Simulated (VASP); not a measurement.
# EuO (Fm-3m) in VASP: single point with PBE

Aim: the single point of EuO with PBE.

Program: VASP 6.6.1. These are calculated values, not measurements. Logs are shortened: lines on timing, memory, paths and dates and some standing lists are left out, and cuts for length are marked.

## Step 1: The cell of the first run

It takes space group Fm-3m (No. 225, cubic). The conventional cell has a = 5.144 Å, b = 5.144 Å, c = 5.144 Å, α = 90.00°, β = 90.00°, γ = 90.00°. Eu (site symmetry m-3m) has 6 O at 2.57 Å within 3.4 Å. Within 3.4 Å of O (site symmetry m-3m) lie 6 Eu at 2.57 Å.

## Step 2: Single point, PBE, collinear spin, ferromagnetic start

INCAR

```
SYSTEM = EuO
PREC = Accurate
ENCUT = 520
EDIFF = 1E-7
ISMEAR = -1
SIGMA = 0.05
LREAL = .FALSE.
LASPH = .TRUE.
NELM = 150
ALGO = Normal
ISIF = 2
LWAVE = .FALSE.
LCHARG = .FALSE.
ISPIN = 2
MAGMOM = 7 7 7 0 0 0
LORBIT = 11
LMAXMIX = 6
GGA = PE
NBANDS = 48
```

KPOINTS

```
Automatic mesh
0
G
  7 7 7
  0 0 0
```

POSCAR

```
EuO
1.0
    0.0000000000      2.5719500000      2.5719500000
    0.0000000000      2.5719500000     -2.5719500000
   -7.7158500000     -2.5719500000      0.0000000000
Eu O
3 3
Direct
    0.0000000000      0.0000000000      0.0000000000
    0.3333333330      0.3333333330      0.6666666670
    0.6666666670      0.6666666670      0.3333333330
    0.8333333330      0.8333333330      0.6666666670
    0.1666666670      0.1666666670      0.3333333330
    0.5000000000      0.5000000000      0.0000000000
```

Potentials or basis: VASP PAW PBE potentials, release 64 (Eu, O).

Started as:

```sh
> cat potpaw_PBE.64/Eu/POTCAR potpaw_PBE.64/O/POTCAR > POTCAR
> mpirun -np 1 vasp_std > vasp.out
```

OUTCAR:

```text
SYSTEM = EuO
   PREC = Accurate
   ENCUT = 520
   EDIFF = 1E-7
   ISMEAR = -1
   LREAL = .FALSE.
   LASPH = .TRUE.
   NELM = 150
   ISIF = 2
   ISPIN = 2
   LORBIT = 11
   GGA = PE

 ion  position               nearest neighbor table
   1  0.000  0.000  0.000-   4 2.57   5 2.57   6 2.57   6 2.57   6 2.57   6 2.57
   2  0.333  0.333  0.667-   6 2.57   4 2.57   4 2.57   4 2.57   4 2.57   5 2.57
   3  0.667  0.667  0.333-   6 2.57   5 2.57   5 2.57   5 2.57   5 2.57   4 2.57
   4  0.833  0.833  0.667-   1 2.57   2 2.57   2 2.57   2 2.57   2 2.57   3 2.57
   5  0.167  0.167  0.333-   1 2.57   3 2.57   3 2.57   3 2.57   3 2.57   2 2.57
   6  0.500  0.500  0.000-   2 2.57   3 2.57   1 2.57   1 2.57   1 2.57   1 2.57

  LATTYP: Found a body centered tetragonal cell.
 ALAT       =     3.6372865717
 C/A-ratio  =     4.2426406871

  Lattice vectors:

 A1 = (   7.7158500000,   0.0000000000,   2.5719500000)
 A2 = (   7.7158500000,   0.0000000000,  -2.5719500000)
 A3 = (  -7.7158500000,   2.5719500000,   0.0000000000)

Analysis of symmetry for initial positions (statically):
=====================================================================
 Subroutine PRICEL returns following result:

  LATTYP: Found a face centered cubic cell.
 ALAT       =     5.1438999974
[... 12 lines left out ...]
 Subroutine GETGRP returns: Found 16 space group operations
 (whereof 16 operations were pure point group operations)
 out of a pool of 16 trial point group operations.

The static configuration has the point symmetry D_4h.

Analysis of symmetry for dynamics (positions and initial velocities):
=====================================================================
 Subroutine PRICEL returns following result:

  LATTYP: Found a face centered cubic cell.
 ALAT       =     5.1438999974
[... 12 lines left out ...]
 Subroutine GETGRP returns: Found 16 space group operations
 (whereof 16 operations were pure point group operations)
 out of a pool of 16 trial point group operations.

The dynamic configuration has the point symmetry D_4h.

Analysis of structural, dynamic, and magnetic symmetry:
=====================================================================
 Subroutine PRICEL returns following result:

  LATTYP: Found a face centered cubic cell.
 ALAT       =     5.1438999974
[... 12 lines left out ...]
 Subroutine GETGRP returns: Found 16 space group operations
 (whereof 16 operations were pure point group operations)
 out of a pool of 16 trial point group operations.

The overall configuration has the point symmetry D_4h.

 Subroutine INISYM returns: Found 16 space group operations
 (whereof 16 operations are pure point group operations),
 and found     3 'primitive' translations

----------------------------------------------------------------------------------------

                                     Primitive cell

  volume of cell :      34.0265

  direct lattice vectors                    reciprocal lattice vectors
     2.571949997 -0.000000003  2.571950000     0.194405023 -0.194405023  0.194405023
     2.571949997  2.571949997  0.000000000     0.194405023  0.194405024 -0.194405023
    -0.000000008  2.571949992  2.571950000    -0.194405023  0.194405023  0.194405023

  length of vectors
     3.637286570  3.637286568  3.637286566     0.336719378  0.336719378  0.336719378

  position of ions in fractional coordinates (direct lattice)
     0.000000000  0.000000000  0.000000000
     0.500000000  0.500000002  0.500000000

  ion indices of the primitive-cell ions
   primitive index   ion index
                 1           1
                 2           4

----------------------------------------------------------------------------------------

 KPOINTS: Automatic mesh

Automatic generation of k-mesh.
 Grid dimensions read from file:
[... 22 lines left out ...]
  0.000000  0.000000  0.000000      1.000000
  0.142857  0.000000  0.000000      8.000000
  0.285714  0.000000  0.000000      8.000000
  0.428571  0.000000  0.000000      8.000000
  0.142857  0.142857  0.000000      8.000000
  0.285714  0.142857  0.000000     16.000000
[... 16 lines left out ...]
  0.142857  0.142857  0.142857      8.000000
  0.285714  0.142857  0.142857     16.000000
 [... further k-points ...]
   k-points           NKPTS =     40   k-points in BZ     NKDIM =     40   number of bands    NBANDS=     48
   number of dos      NEDOS =    301   number of ions     NIONS =      6
   total plane-waves  NPLWV =  47040
   dimension x,y,z NGX =    28 NGY =   28 NGZ =   60
   dimension x,y,z NGXF=    56 NGYF=   56 NGZF=  120
   ions per type =               3   3
   NGX,Y,Z   is equivalent  to a cutoff of  12.80, 12.80, 12.26 a.u.
   NGXF,Y,Z  is equivalent  to a cutoff of  25.60, 25.60, 24.53 a.u.
 SYSTEM =  EuO
   PREC   = accura    normal or accurate (medium, high low for compatibility)
   ISTART =      0    job   : 0-new  1-cont  2-samecut
   ICHARG =      2    charge: 1-file 2-atom 10-const
   ISPIN  =      2    spin polarized calculation?
   LNONCOLLINEAR =      F non collinear calculations
   LSORBIT =      F    spin-orbit coupling
   LASPH  =      T    aspherical Exc in radial PAW
   ENCUT  =  520.0 eV  38.22 Ry    6.18 a.u.   6.76  6.76 15.12*2*pi/ulx,y,z
   NELM   =    150;   NELMIN=  2; NELMDL= -5     # of ELM steps
   EDIFF  = 0.1E-06   stopping-criterion for ELM
   LREAL  =      F    real-space projection
   EDIFFG = 0.1E-05   stopping-criterion for IOM
   NSW    =      0    number of steps for IOM
   IBRION =     -1    ionic relax: 0-MD 1-quasi-New 2-CG
   NFREE  =      0    steps in history (QN), initial steepest desc. (CG)
   ISIF   =      2    stress and relaxation
   ISYM   =      2    0-nonsym 1-usesym 2-fastsym
   POTIM  = 0.5000    time-step for ionic-motion
   TEBEG  =    0.0;   TEEND  =   0.0 temperature during run
   PSTRESS=    0.0 pullay stress
   NELECT =      69.0000    total number of electrons
   NUPDOWN=      -1.0000    fix difference up-down
   EMIN   =  10.00;   EMAX   =-10.00  energy-range for DOS
   EFERMI =   0.00;   METHOD = LEGACY
   ISMEAR =    -1;   SIGMA  =   0.05  broadening in eV -4-tet -1-fermi 0-gaus
   EFERMI_NEDOS =   21; number of points for ismear=-14 and -15
   IALGO  =     38    algorithm
   IMIX   =      4    mixing-type and parameters
     AMIX     =   0.40;   BMIX     =  1.00
     AMIX_MAG =   1.60;   BMIX_MAG =  1.00
  volume/ion in A,a.u.               =      17.01       114.81
  Fermi-wavevector in a.u.,A,eV,Ry     =   1.436740  2.715045 28.085452  2.064223
  Thomas-Fermi vector in A             =   2.555895
   LORBIT       =     11    0 simple, 1 ext, 2 COOP (PROOUT), +10 PAW based schemes
   GGA     = PE    functional components
   LHFCALC =     F    Hartree Fock is set to
   AEXX    =    0.0000 exact exchange contribution
   IVDW    =     0    specifies the selected vdW correction
   LEPSILON=     F    determine dielectric tensor
   LRPA    =     F    only Hartree local field effects (RPA)
 spin polarized calculation
  energy-cutoff  :      520.00
  volume of cell :      102.08
 maximum number of plane-waves:      2785
   NGX = 13   NGY = 13   NGZ = 31

 number of electron      69.0000015 magnetization      20.8937001

 Free energy of the ion-electron system (eV)
  ---------------------------------------------------
  ext. energy  EPLUGINS =         0.00000000
  ---------------------------------------------------
  free energy    TOTEN  =       -66.06611618 eV

  energy without entropy =      -66.03115773  energy(sigma->0) =      -66.04863695

 E-fermi :   4.7305     XC(G=0): -10.8643

 val. band max:        4.7131255344   @ k =   0.0000   0.0000   0.1429
 cond. band min:       4.7320551795   @ k =   0.0000   0.0000   0.1429
 fundamental gap:      0.0189296451
 Fermi energy:         4.7304845292

 spin component 1

 k-point     1 :       0.0000    0.0000    0.0000
  band No.  band energies     occupation
      1     -36.8290      1.00000
      2     -36.7382      1.00000
      3     -36.7382      1.00000
      4     -16.1993      1.00000
      5     -16.1993      1.00000
      6     -15.4866      1.00000
[... 1165 lines left out ...]
     45       4.5401      0.97827
     46       5.9786      0.00000

 [... further k-points ...]

 spin component 2

 k-point     1 :       0.0000    0.0000    0.0000
  band No.  band energies     occupation
      1     -33.7782      1.00000
      2     -33.6613      1.00000
      3     -33.6613      1.00000
      4     -14.8479      1.00000
      5     -14.8479      1.00000
      6     -14.1151      1.00000
[... 1165 lines left out ...]
     45       9.2683      0.00000
     46       9.2819      0.00000

 [... further k-points ...]

 [bands above 46 left out]

------------------------ aborting loop because EDIFF is reached ----------------------------------------

  FORCE on cell =-STRESS in cart. coord.  units (eV):
  Direction    XX          YY          ZZ          XY          YZ          ZX
  --------------------------------------------------------------------------------------
  -------------------------------------------------------------------------------------
  Total       -2.8765998     -2.8839942     -2.8839942     -0.0000000      0.0000000      0.0000000
  in kB      -45.1493193    -45.2653771    -45.2653771     -0.0000000      0.0000000      0.0000000
  external PRESSURE =     -45.2266912 kB  Pullay stress =       0.0000000 kB

 VOLUME and BASIS-vectors are now :
 -----------------------------------------------------------------------------
  energy-cutoff  :      520.00
  volume of cell :      102.08
      direct lattice vectors                 reciprocal lattice vectors
     0.000000000  2.571950000  2.571950000    -0.064801674  0.194405023  0.194405023
     0.000000000  2.571950000 -2.571950000    -0.064801674  0.194405023 -0.194405023
    -7.715850000 -2.571950000  0.000000000    -0.129603349  0.000000000  0.000000000

 POSITION                                       TOTAL-FORCE (eV/Angst)
 -----------------------------------------------------------------------------------
      0.00000      0.00000      0.00000        -0.000000      0.000000      0.000000
     -5.14390     -0.00000      0.00000        -0.000000      0.000000     -0.000000
     -2.57195      2.57195      0.00000         0.000000     -0.000000      0.000000
     -5.14390      2.57195      0.00000        -0.000000      0.000000      0.000000
     -2.57195      0.00000      0.00000         0.000000      0.000000      0.000000
      0.00000      2.57195      0.00000        -0.000000      0.000000      0.000000
 -----------------------------------------------------------------------------------
    total drift:                                0.000000      0.000000     -0.000000

  FREE ENERGIE OF THE ION-ELECTRON SYSTEM (eV)
  ---------------------------------------------------
  free  energy   TOTEN  =       -66.0661161757 eV

  energy  without entropy=      -66.0311577313  energy(sigma->0) =      -66.04863695

 total charge

# of ion       s       p       d       f       tot
--------------------------------------------------
    1        2.031   5.764   0.391   6.615  14.800
    2        2.031   5.764   0.391   6.615  14.800
    3        2.031   5.764   0.391   6.615  14.800
    4        1.555   3.391   0.000   0.000   4.946
    5        1.555   3.391   0.000   0.000   4.946
    6        1.555   3.391   0.000   0.000   4.946
--------------------------------------------------
tot         10.756  27.465   1.173  19.844  59.237

 magnetization (x)

# of ion       s       p       d       f       tot
--------------------------------------------------
    1       -0.012  -0.107   0.140   6.564   6.585
    2       -0.012  -0.107   0.140   6.564   6.585
    3       -0.012  -0.107   0.140   6.564   6.585
    4       -0.004  -0.092   0.000   0.000  -0.095
    5       -0.004  -0.092   0.000   0.000  -0.095
    6       -0.004  -0.092   0.000   0.000  -0.095
--------------------------------------------------
tot         -0.048  -0.595   0.421  19.691  19.470
```

It took 9.3 min on 1 thread of Intel Xeon 6975P-C (Granite Rapids), shared host; peak memory 0.45 GiB.

Results:

| Property | Result |
| --- | --- |
| Free energy | -66.0661 eV |
| Pressure | -4.5 GPa |
| Net moment | 20.89 μB per cell |
| Site moments | Eu +6.58; O -0.10 μB |
| Valence electrons inside the program's atomic spheres | Eu 14.80; O 4.95 |

Levels at points of the mesh, in eV from the Fermi level:
Spin up:
```
           k point  band 42  band 43  band 44  band 45  band 46  band 47  band 48
(0.00, 0.00, 0.00)    -0.09    -0.09    -0.09    -0.09     0.02     0.02     0.02
```
Spin down:
| k point | band 22 | band 23 | band 24 | band 25 | band 26 | band 27 |
| --- | --- | --- | --- | --- | --- | --- |
| (0.00, 0.00, 0.00) | -3.83 | -3.83 | -3.83 | 0.21 | 0.21 | 0.62 |

Caveat: spin-orbit coupling is left out, which moves the levels of the heavy elements; without U or exact exchange the f levels are misplaced, which can shift volumes.
